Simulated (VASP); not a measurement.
# ZrHg (P4/mmm) in VASP: a series of runs, part 2 of 2

VASP 6.6.1. The steps go on from the part before.

**3. Relaxation of cell and atoms, PBEsol**

The input, INCAR:

```
SYSTEM = ZrHg
PREC     = Accurate       ! precision mode
ENCUT    = 600            ! plane-wave cutoff, eV
EDIFF    = 1E-7           ! SCF threshold, eV
ISMEAR   = 0              ! smearing method
SIGMA    = 0.1            ! smearing width, eV
LREAL    = .False.        ! projectors in reciprocal space
LASPH    = .True.         ! aspherical terms in the spheres
NELM     = 100            ! most SCF steps
ALGO     = Normal         ! electronic algorithm
ISIF     = 3              ! what is computed and relaxed
LWAVE    = .False.        ! write WAVECAR
LCHARG   = .False.        ! write CHGCAR
GGA      = PS             ! functional
IBRION   = 2              ! ionic algorithm
NSW      = 70             ! ionic steps
EDIFFG   = -0.005         ! ionic threshold
```

The input, KPOINTS:

```
regular mesh
0
Gamma
  14 14 10
  0 0 0
```

The input, POSCAR:

```
ZrHg
1.0
    3.1565298609      0.0000000000      0.0000000000
    0.0000000000      3.1565298609      0.0000000000
    0.0000000000      0.0000000000      4.3093866112
Zr Hg
1 1
Direct
    0.5000000000      0.5000000000      0.5000000000
    0.0000000000      0.0000000000      0.0000000000
```

Potentials or basis: VASP PAW PBE potentials, release 64 (Zr_sv, Hg).

Launch:

```sh
$ cat potpaw_PBE.64/Zr_sv/POTCAR potpaw_PBE.64/Hg/POTCAR > POTCAR
$ mpirun -np 1 vasp_std > vasp.out
```

OUTCAR:

```text
SYSTEM = ZrHg
   PREC = Accurate
   ENCUT = 600
   EDIFF = 1E-7
   ISMEAR = 0
   LREAL = .False.
   LASPH = .True.
   NELM = 100
   ISIF = 3
   GGA = PS
   IBRION = 2
   NSW = 70
   EDIFFG = -0.005

 ion  position               nearest neighbor table
   1  0.500  0.500  0.500-   2 3.10   2 3.10   2 3.10   2 3.10   2 3.10   2 3.10   2 3.10   2 3.10

   2  0.000  0.000  0.000-   1 3.10   1 3.10   1 3.10   1 3.10   1 3.10   1 3.10   1 3.10   1 3.10

  LATTYP: Found a simple tetragonal cell.
 ALAT       =     3.1565298609
 C/A-ratio  =     1.3652291602

  Lattice vectors:

 A1 = (   3.1565298609,   0.0000000000,   0.0000000000)
 A2 = (   0.0000000000,   3.1565298609,   0.0000000000)
 A3 = (   0.0000000000,   0.0000000000,   4.3093866112)

Analysis of symmetry for initial positions (statically):
=====================================================================
 Subroutine PRICEL returns:
 Original cell was already a primitive cell.

 Routine SETGRP: Setting up the symmetry group for a
 simple tetragonal supercell.

 Subroutine GETGRP returns: Found 16 space group operations
 (whereof 16 operations were pure point group operations)
 out of a pool of 16 trial point group operations.

The static configuration has the point symmetry D_4h.

Analysis of symmetry for dynamics (positions and initial velocities):
=====================================================================
 Subroutine PRICEL returns:
 Original cell was already a primitive cell.

 Routine SETGRP: Setting up the symmetry group for a
 simple tetragonal supercell.

 Subroutine GETGRP returns: Found 16 space group operations
 (whereof 16 operations were pure point group operations)
 out of a pool of 16 trial point group operations.

The dynamic configuration has the point symmetry D_4h.

 Subroutine INISYM returns: Found 16 space group operations
 (whereof 16 operations are pure point group operations),
 and found     1 'primitive' translations

----------------------------------------------------------------------------------------

                                     Primitive cell

  volume of cell :      42.9374

  direct lattice vectors                    reciprocal lattice vectors
     3.156529861  0.000000000  0.000000000     0.316803593  0.000000000  0.000000000
     0.000000000  3.156529861  0.000000000     0.000000000  0.316803593  0.000000000
     0.000000000  0.000000000  4.309386611     0.000000000  0.000000000  0.232051587

  length of vectors
     3.156529861  3.156529861  4.309386611     0.316803593  0.316803593  0.232051587

  position of ions in fractional coordinates (direct lattice)
     0.500000000  0.500000000  0.500000000
     0.000000000  0.000000000  0.000000000

  ion indices of the primitive-cell ions
   primitive index   ion index
                 1           1
                 2           2

----------------------------------------------------------------------------------------

 KPOINTS: regular mesh

Automatic generation of k-mesh.
 Grid dimensions read from file:
[... 26 lines left out ...]
  0.285714  0.000000  0.000000      4.000000
  0.357143  0.000000  0.000000      4.000000
[... 16 lines left out ...]
  0.285714  0.214286  0.000000      8.000000
  0.357143  0.214286  0.000000      8.000000
 [... further k-points ...]
   k-points           NKPTS =    216   k-points in BZ     NKDIM =    216   number of bands    NBANDS=     16
   number of dos      NEDOS =    301   number of ions     NIONS =      2
   total plane-waves  NPLWV =  28224
   dimension x,y,z NGX =    28 NGY =   28 NGZ =   36
   dimension x,y,z NGXF=    56 NGYF=   56 NGZF=   72
   ions per type =               1   1
   NGX,Y,Z   is equivalent  to a cutoff of  14.75, 14.75, 13.89 a.u.
   NGXF,Y,Z  is equivalent  to a cutoff of  29.49, 29.49, 27.78 a.u.
 SYSTEM =  ZrHg
   PREC   = accura    normal or accurate (medium, high low for compatibility)
   ISTART =      0    job   : 0-new  1-cont  2-samecut
   ICHARG =      2    charge: 1-file 2-atom 10-const
   ISPIN  =      1    spin polarized calculation?
   LNONCOLLINEAR =      F non collinear calculations
   LSORBIT =      F    spin-orbit coupling
   LASPH  =      T    aspherical Exc in radial PAW
   ENCUT  =  600.0 eV  44.10 Ry    6.64 a.u.   6.30  6.30  8.61*2*pi/ulx,y,z
   NELM   =    100;   NELMIN=  2; NELMDL= -5     # of ELM steps
   EDIFF  = 0.1E-06   stopping-criterion for ELM
   LREAL  =      F    real-space projection
   EDIFFG = -.5E-02   stopping-criterion for IOM
   NSW    =     70    number of steps for IOM
   IBRION =      2    ionic relax: 0-MD 1-quasi-New 2-CG
   NFREE  =      1    steps in history (QN), initial steepest desc. (CG)
   ISIF   =      3    stress and relaxation
   ISYM   =      2    0-nonsym 1-usesym 2-fastsym
   POTIM  = 0.5000    time-step for ionic-motion
   TEBEG  =    0.0;   TEEND  =   0.0 temperature during run
   PSTRESS=    0.0 pullay stress
   NELECT =      24.0000    total number of electrons
   NUPDOWN=      -1.0000    fix difference up-down
   EMIN   =  10.00;   EMAX   =-10.00  energy-range for DOS
   EFERMI =   0.00;   METHOD = LEGACY
   ISMEAR =     0;   SIGMA  =   0.10  broadening in eV -4-tet -1-fermi 0-gaus
   EFERMI_NEDOS =   21; number of points for ismear=-14 and -15
   IALGO  =     38    algorithm
   IMIX   =      4    mixing-type and parameters
     AMIX     =   0.40;   BMIX     =  1.00
     AMIX_MAG =   1.60;   BMIX_MAG =  1.00
  volume/ion in A,a.u.               =      21.47       144.88
  Fermi-wavevector in a.u.,A,eV,Ry     =   1.348549  2.548389 24.743354  1.818585
  Thomas-Fermi vector in A             =   2.476209
   LORBIT       =      0    0 simple, 1 ext, 2 COOP (PROOUT), +10 PAW based schemes
   GGA     = PS    functional components
   LHFCALC =     F    Hartree Fock is set to
   AEXX    =    0.0000 exact exchange contribution
   IVDW    =     0    specifies the selected vdW correction
   LEPSILON=     F    determine dielectric tensor
   LRPA    =     F    only Hartree local field effects (RPA)
 conjugate gradient relaxation of ions
 non-spin polarized calculation
 Gauss-broadening in eV      SIGMA  =   0.10
  energy-cutoff  :      600.00
  volume of cell :       42.94
 maximum number of plane-waves:      1465
 NGX is ok and might be reduce to    28
   NGX = 13   NGY = 13   NGZ = 17

--------------------------------------- Ionic step        1  -------------------------------------------

 number of electron      23.9999999 magnetization

 Free energy of the ion-electron system (eV)
  ---------------------------------------------------
  ext. energy  EPLUGINS =         0.00000000
  ---------------------------------------------------
  free energy    TOTEN  =       -10.23103071 eV

  energy without entropy =      -10.21912239  energy(sigma->0) =      -10.22507655

------------------------ aborting loop because EDIFF is reached ----------------------------------------

  FORCE on cell =-STRESS in cart. coord.  units (eV):
  Direction    XX          YY          ZZ          XY          YZ          ZX
  --------------------------------------------------------------------------------------
  -------------------------------------------------------------------------------------
  Total       -1.1986741     -1.1986741     -1.2903509      0.0000000     -0.0000000      0.0000000
  in kB      -44.7276887    -44.7276887    -48.1485438      0.0000000     -0.0000000      0.0000000
  external PRESSURE =     -45.8679737 kB  Pullay stress =       0.0000000 kB
[... 239 lines left out ...]
--------------------------------------- Ionic step        8  -------------------------------------------

 number of electron      24.0000000 magnetization

 Free energy of the ion-electron system (eV)
  ---------------------------------------------------
  ext. energy  EPLUGINS =         0.00000000
  ---------------------------------------------------
  free energy    TOTEN  =       -10.25816812 eV

  energy without entropy =      -10.24657891  energy(sigma->0) =      -10.25237351

 E-fermi :   7.1426     XC(G=0): -11.8366

 val. band max:        7.1418016760   @ k =   0.2143   0.0000   0.0000
 cond. band min:       7.1460346521   @ k =   0.5000   0.1429   0.0000
 fundamental gap:      0.0042329760
 Fermi energy:         7.1426169757

 k-point     1 :       0.0000    0.0000    0.0000
  band No.  band energies     occupation
      1     -41.6907      2.00000
      2     -19.8840      2.00000
      3     -19.3553      2.00000
      4     -19.3553      2.00000
      5      -1.8672      2.00000
      6      -1.2057      2.00000
[... 433 lines left out ...]
      3     -19.7926      2.00000
      4     -19.5699      2.00000
      5      -0.5558      2.00000
      6      -0.5547      2.00000
[... 8 lines left out ...]
     15       9.4966      0.00000
     16      11.8750      0.00000

 [... further k-points ...]
[... 5 lines left out ...]
  --------------------------------------------------------------------------------------
  -------------------------------------------------------------------------------------
  Total       -0.0017558     -0.0017558     -0.0046544      0.0000000      0.0000000      0.0000000
  in kB       -0.0684171     -0.0684171     -0.1813615      0.0000000      0.0000000      0.0000000
  external PRESSURE =      -0.1060652 kB  Pullay stress =       0.0000000 kB
[... 17 lines left out ...]
  FREE ENERGIE OF THE ION-ELECTRON SYSTEM (eV)
  ---------------------------------------------------
  free  energy   TOTEN  =       -10.2581681166 eV

  energy  without entropy=      -10.2465789103  energy(sigma->0) =      -10.25237351

 reached required accuracy - stopping structural energy minimisation
```

Wall time 12 min (1 thread of Intel Xeon Platinum 8259CL at 2.50GHz (Skylake/Cascade Lake), shared host); peak memory 0.35 GiB.

Results:

- Free energy: -10.2582 eV
- Relaxed volume: 20.56 Å³/atom
- Relaxed cell: a = 3.109 Å, b = 3.109 Å, c = 4.255 Å, α = 90.00°, β = 90.00°, γ = 90.00°
- Space group after relaxing (to 0.05 Å): P4/mmm (No. 123)
- Energy gained by relaxing: 13.6 meV/atom
- Ionic steps: 8
- Pressure after relaxing: 0.0 GPa
- Band gap on the k mesh: none (metal or under the smearing width)

Step by step:
```tsv
step	energy change (eV)	largest force (eV/Å)	pressure (GPa)	volume (Å³)
1	0.0000	0.0000	-4.59	42.94
2	0.0080	0.0000	6.19	39.23
3	-0.0271	0.0000	-0.05	41.14
4	-0.0271	0.0000	0.05	41.11
5	-0.0271	0.0000	-0.06	41.14
6	-0.0271	0.0000	-0.10	41.16
7	-0.0271	0.0000	-0.05	41.13
8	-0.0271	0.0000	-0.01	41.12
```

Final structure:
```
Zr Hg
1.0
     3.10871    0.00000    0.00000
     0.00000    3.10871    0.00000
     0.00000    0.00000    4.25464
Zr Hg
1 1
Direct
  0.50000 0.50000 0.50000
  0.00000 0.00000 0.00000
```

Caveat: the PAW data sets were made with another functional, which shifts forces and pressure a little. The run has no spin-orbit coupling, so splittings on Hg are missing.
